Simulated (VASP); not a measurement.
# NbRu (P4/mmm) in VASP: a series of runs, part 2 of 2

VASP 6.6.1.

## (4) Single point, r2SCAN (strain -0.025 along x and y, +0.025 along z)

The input, POSCAR:

```
NbRu
1.0
    3.1044000000      0.0000000000      0.0000000000
    0.0000000000      3.1044000000      0.0000000000
    0.0000000000      0.0000000000      3.2636000000
Nb Ru
1 1
Direct
    0.0000000000      0.0000000000      0.0000000000
    0.5000000000      0.5000000000      0.5000000000
```

The input, INCAR.step1:

```
  ALGO = Normal
  EDIFF = 1E-4
  ENCUT = 520
  GGA = PE
  ISMEAR = 0
  LASPH = T
  LCHARG = F
  LREAL = F
  LWAVE = T
  NBANDS = 20
  NELM = 60
  PREC = Accurate
  SIGMA = 0.15
```

The input, INCAR.step2:

```
  ALGO = Normal
  EDIFF = 1E-6
  ENCUT = 520
  ISIF = 2
  ISMEAR = 0
  ISTART = 1
  LASPH = T
  LCHARG = F
  LMIXTAU = T
  LREAL = F
  LWAVE = F
  METAGGA = R2SCAN
  NBANDS = 20
  NELM = 60
  PREC = Accurate
  SIGMA = 0.15
```

The input, KPOINTS:

```
k-points
0
Gamma
  16 16 16
```

Potentials or basis: VASP PAW PBE potentials, release 64 (Nb_sv, Ru_pv).

Started as:

```sh
$ cat potpaw_PBE.64/Nb_sv/POTCAR potpaw_PBE.64/Ru_pv/POTCAR > POTCAR
$ cp INCAR.step1 INCAR
$ mpirun -np 1 vasp_std > vasp.out
$ cp INCAR.step2 INCAR
$ mpirun -np 1 vasp_std > vasp.out
```

OUTCAR:

```text
EDIFF = 1E-6
   ENCUT = 520
   ISIF = 2
   ISMEAR = 0
   ISTART = 1
   LASPH = T
   LREAL = F
   METAGGA = R2SCAN
   NELM = 60
   PREC = Accurate

 ion  position               nearest neighbor table
   1  0.000  0.000  0.000-   2 2.74   2 2.74   2 2.74   2 2.74   2 2.74   2 2.74   2 2.74   2 2.74

   2  0.500  0.500  0.500-   1 2.74   1 2.74   1 2.74   1 2.74   1 2.74   1 2.74   1 2.74   1 2.74

  LATTYP: Found a simple tetragonal cell.
 ALAT       =     3.1044000000
 C/A-ratio  =     1.0512820513

  Lattice vectors:

 A1 = (   3.1044000000,   0.0000000000,   0.0000000000)
 A2 = (   0.0000000000,   3.1044000000,   0.0000000000)
 A3 = (   0.0000000000,   0.0000000000,   3.2636000000)

Analysis of symmetry for initial positions (statically):
=====================================================================
 Subroutine PRICEL returns:
 Original cell was already a primitive cell.

 Routine SETGRP: Setting up the symmetry group for a
 simple tetragonal supercell.

 Subroutine GETGRP returns: Found 16 space group operations
 (whereof 16 operations were pure point group operations)
 out of a pool of 16 trial point group operations.

The static configuration has the point symmetry D_4h.

Analysis of symmetry for dynamics (positions and initial velocities):
=====================================================================
 Subroutine PRICEL returns:
 Original cell was already a primitive cell.

 Routine SETGRP: Setting up the symmetry group for a
 simple tetragonal supercell.

 Subroutine GETGRP returns: Found 16 space group operations
 (whereof 16 operations were pure point group operations)
 out of a pool of 16 trial point group operations.

The dynamic configuration has the point symmetry D_4h.

 Subroutine INISYM returns: Found 16 space group operations
 (whereof 16 operations are pure point group operations),
 and found     1 'primitive' translations

----------------------------------------------------------------------------------------
[... 110 lines left out ...]
   IALGO  =     38    algorithm
   IMIX   =      4    mixing-type and parameters
     AMIX     =   0.40;   BMIX     =  1.00
     AMIX_MAG =   1.60;   BMIX_MAG =  1.00
  volume/ion in A,a.u.               =      15.73       106.13
  Fermi-wavevector in a.u.,A,eV,Ry     =   1.555889  2.940204 32.936863  2.420791
  Thomas-Fermi vector in A             =   2.659765
   LORBIT       =      0    0 simple, 1 ext, 2 COOP (PROOUT), +10 PAW based schemes
   METAGGA = R2SCAN    functional components
   LHFCALC =     F    Hartree Fock is set to
   AEXX    =    0.0000 exact exchange contribution
   IVDW    =     0    specifies the selected vdW correction
   LEPSILON=     F    determine dielectric tensor
   LRPA    =     F    only Hartree local field effects (RPA)
 non-spin polarized calculation
 Gauss-broadening in eV      SIGMA  =   0.15
  energy-cutoff  :      520.00
  volume of cell :       31.45
 maximum number of plane-waves:       872
 NGX is ok and might be reduce to    24
   NGX = 11   NGY = 11   NGZ = 13

 number of electron      27.0000003 magnetization

 Free energy of the ion-electron system (eV)
  ---------------------------------------------------
  ext. energy  EPLUGINS =         0.00000000
  ---------------------------------------------------
  free energy    TOTEN  =       -50.73079285 eV

  energy without entropy =      -50.70323424  energy(sigma->0) =      -50.71701354

 E-fermi :  12.7204     XC(G=0): -14.4321

 val. band max:       12.7191043930   @ k =   0.5000   0.1875   0.4375
 cond. band min:      12.7214096862   @ k =   0.1875   0.0625   0.2500
 fundamental gap:      0.0023052931
 Fermi energy:        12.7203785251

 k-point     1 :       0.0000    0.0000    0.0000
  band No.  band energies     occupation
      1     -44.7511      2.00000
      2     -31.7883      2.00000
      3     -31.7832      2.00000
      4     -31.7832      2.00000
      5     -19.9252      2.00000
      6     -19.8446      2.00000
[... 541 lines left out ...]
     19      17.6007      0.00000
     20      21.2358      0.00000

 [... further k-points ...]

------------------------ aborting loop because EDIFF is reached ----------------------------------------

  FORCE on cell =-STRESS in cart. coord.  units (eV):
  Direction    XX          YY          ZZ          XY          YZ          ZX
  --------------------------------------------------------------------------------------
  -------------------------------------------------------------------------------------
  Total       -0.1877773     -0.1877773      0.9762761      0.0000000      0.0000000     -0.0000000
  in kB       -9.5653630     -9.5653630     49.7314309      0.0000000      0.0000000     -0.0000000
  external PRESSURE =      10.2002350 kB  Pullay stress =       0.0000000 kB

 VOLUME and BASIS-vectors are now :
 -----------------------------------------------------------------------------
  energy-cutoff  :      520.00
  volume of cell :       31.45
      direct lattice vectors                 reciprocal lattice vectors
     3.104400000  0.000000000  0.000000000     0.322123438  0.000000000  0.000000000
     0.000000000  3.104400000  0.000000000     0.000000000  0.322123438  0.000000000
     0.000000000  0.000000000  3.263600000     0.000000000  0.000000000  0.306410099

 POSITION                                       TOTAL-FORCE (eV/Angst)
 -----------------------------------------------------------------------------------
      0.00000      0.00000      0.00000         0.000000      0.000000      0.000000
      1.55220      1.55220      1.63180         0.000000      0.000000      0.000000
 -----------------------------------------------------------------------------------
    total drift:                                0.000000      0.000000     -0.000000

  FREE ENERGIE OF THE ION-ELECTRON SYSTEM (eV)
  ---------------------------------------------------
  free  energy   TOTEN  =       -50.7307928472 eV

  energy  without entropy=      -50.7032342420  energy(sigma->0) =      -50.71701354
```

OSZICAR.step1:

```text
N       E                     dE             d eps       ncg     rms          rms(c)
DAV:   1     0.296368133410E+03    0.29637E+03   -0.15889E+04 16200   0.143E+03
DAV:   2    -0.100187198361E+02   -0.30639E+03   -0.29975E+03 17744   0.504E+02
DAV:   3    -0.204614033819E+02   -0.10443E+02   -0.10027E+02 24524   0.864E+01
DAV:   4    -0.209375666902E+02   -0.47616E+00   -0.47282E+00 22596   0.145E+01
DAV:   5    -0.209534381600E+02   -0.15871E-01   -0.15863E-01 24528   0.242E+00    0.122E+01
DAV:   6    -0.199360160995E+02    0.10174E+01   -0.18429E+00 23432   0.135E+01    0.421E+00
DAV:   7    -0.198332408732E+02    0.10278E+00   -0.70028E-01 21232   0.723E+00    0.148E+00
DAV:   8    -0.198226093389E+02    0.10632E-01   -0.18878E-01 24008   0.271E+00    0.121E+00
DAV:   9    -0.198220271078E+02    0.58223E-03   -0.43813E-02 21456   0.166E+00    0.119E-01
DAV:  10    -0.198217451430E+02    0.28196E-03   -0.17280E-03 26628   0.355E-01    0.425E-02
DAV:  11    -0.198217206324E+02    0.24511E-04   -0.74075E-05 12872   0.995E-02
   1 F= -.19821721E+02 E0= -.19806671E+02  d E =-.300992E-01
```

It took 3 min on 1 thread of Intel Xeon 6975P-C (Granite Rapids), shared host; peak memory 0.35 GiB.

What came out:

```
Free energy            : -50.7308 eV
Pressure               : 1.0 GPa
Band gap on the k mesh : zero (an odd number of electrons rules out a gap without spin polarisation)
```

Caveat: the cell differs from its parent crystal (strain -0.025 along x and y, +0.025 along z); the PAW data sets were made with another functional, which shifts forces and pressure a little.

## (5) Single point, r2SCAN (strain +0.000 along x and y, -0.025 along z)

The input, POSCAR:

```
NbRu
1.0
    3.1840000000      0.0000000000      0.0000000000
    0.0000000000      3.1840000000      0.0000000000
    0.0000000000      0.0000000000      3.1044000000
Nb Ru
1 1
Direct
    0.0000000000      0.0000000000      0.0000000000
    0.5000000000      0.5000000000      0.5000000000
```

The input, INCAR.step1:

```
  ALGO = Normal
  EDIFF = 1E-4
  ENCUT = 520
  GGA = PE
  ISMEAR = 0
  LASPH = True
  LCHARG = False
  LREAL = False
  LWAVE = True
  NBANDS = 20
  NELM = 60
  PREC = Accurate
  SIGMA = 0.15
```

The input, INCAR.step2:

```
  ALGO = Normal
  EDIFF = 1E-6
  ENCUT = 520
  ISIF = 2
  ISMEAR = 0
  ISTART = 1
  LASPH = True
  LCHARG = False
  LMIXTAU = True
  LREAL = False
  LWAVE = False
  METAGGA = R2SCAN
  NBANDS = 20
  NELM = 60
  PREC = Accurate
  SIGMA = 0.15
```

KPOINTS is that of step 4.

Started as:

```sh
$ cat potpaw_PBE.64/Nb_sv/POTCAR potpaw_PBE.64/Ru_pv/POTCAR > POTCAR
$ cp INCAR.step1 INCAR
$ mpirun -np 1 vasp_std > vasp.out
$ cp INCAR.step2 INCAR
$ mpirun -np 1 vasp_std > vasp.out
```

It took 2.9 min on 1 thread of Intel Xeon 6975P-C (Granite Rapids), shared host; peak memory 0.35 GiB.

The run converged. Its results:

```yaml
Free_energy: -50.7104 eV
Pressure: 0.9 GPa
Band_gap_on_the_k_mesh: zero (an odd number of electrons rules out a gap without spin polarisation)
```

Stress tensor (GPa, compression positive):
```
 1.67  0.00  0.00
 0.00  1.67  0.00
 0.00  0.00 -0.70
```

Levels at points of the mesh, in eV from the Fermi level:
```csv
k point,band 11,band 12,band 13,band 14,band 15,band 16
"(0.00, 0.00, 0.00)",-2.68,-2.43,-2.43,0.74,1.11,3.58
"(0.50, 0.00, 0.00)",-2.57,-2.51,-2.35,-1.46,-0.34,-0.04
"(0.50, 0.50, 0.00)",-4.09,-0.31,-0.06,0.86,0.86,1.14
"(0.00, 0.00, 0.50)",-2.56,-2.56,-2.41,-1.57,-0.40,-0.40
"(0.50, 0.00, 0.50)",-4.37,-0.23,0.33,1.04,1.09,1.54
"(0.50, 0.50, 0.50)",-3.16,-3.16,-3.01,-0.20,-0.05,3.53
```

Caveat: the cell differs from its parent crystal (strain +0.000 along x and y, -0.025 along z); the PAW data sets were made with another functional, which shifts forces and pressure a little.

## (6) Summary

| cell | gap on the mesh (eV) | pressure (GPa) |
| --- | --- | --- |
| a = 3.343, b = 3.343, c = 3.184 Å, 2 atoms | none | -22.9 |
| a = 3.264, b = 3.264, c = 3.343 Å, 2 atoms | none | -23.1 |
| a = 3.104, b = 3.104, c = 3.264 Å, 2 atoms | none | 1.0 |
| a = 3.184, b = 3.184, c = 3.104 Å, 2 atoms | none | 0.9 |

Alike in all rows: task single point; level r2SCAN; potentials or basis VASP PAW PBE potentials, release 64 (Nb_sv, Ru_pv); no spin polarisation; k mesh 16 × 16 × 16; cutoff (eV) 520; smearing gaussian 0.15 eV.

Caveats: the PAW data sets were made with another functional, which shifts forces and pressure a little; the cell stands under tension (at least some runs).

Total energies depend on the potentials used, so only differences within one code and one set of settings carry meaning.
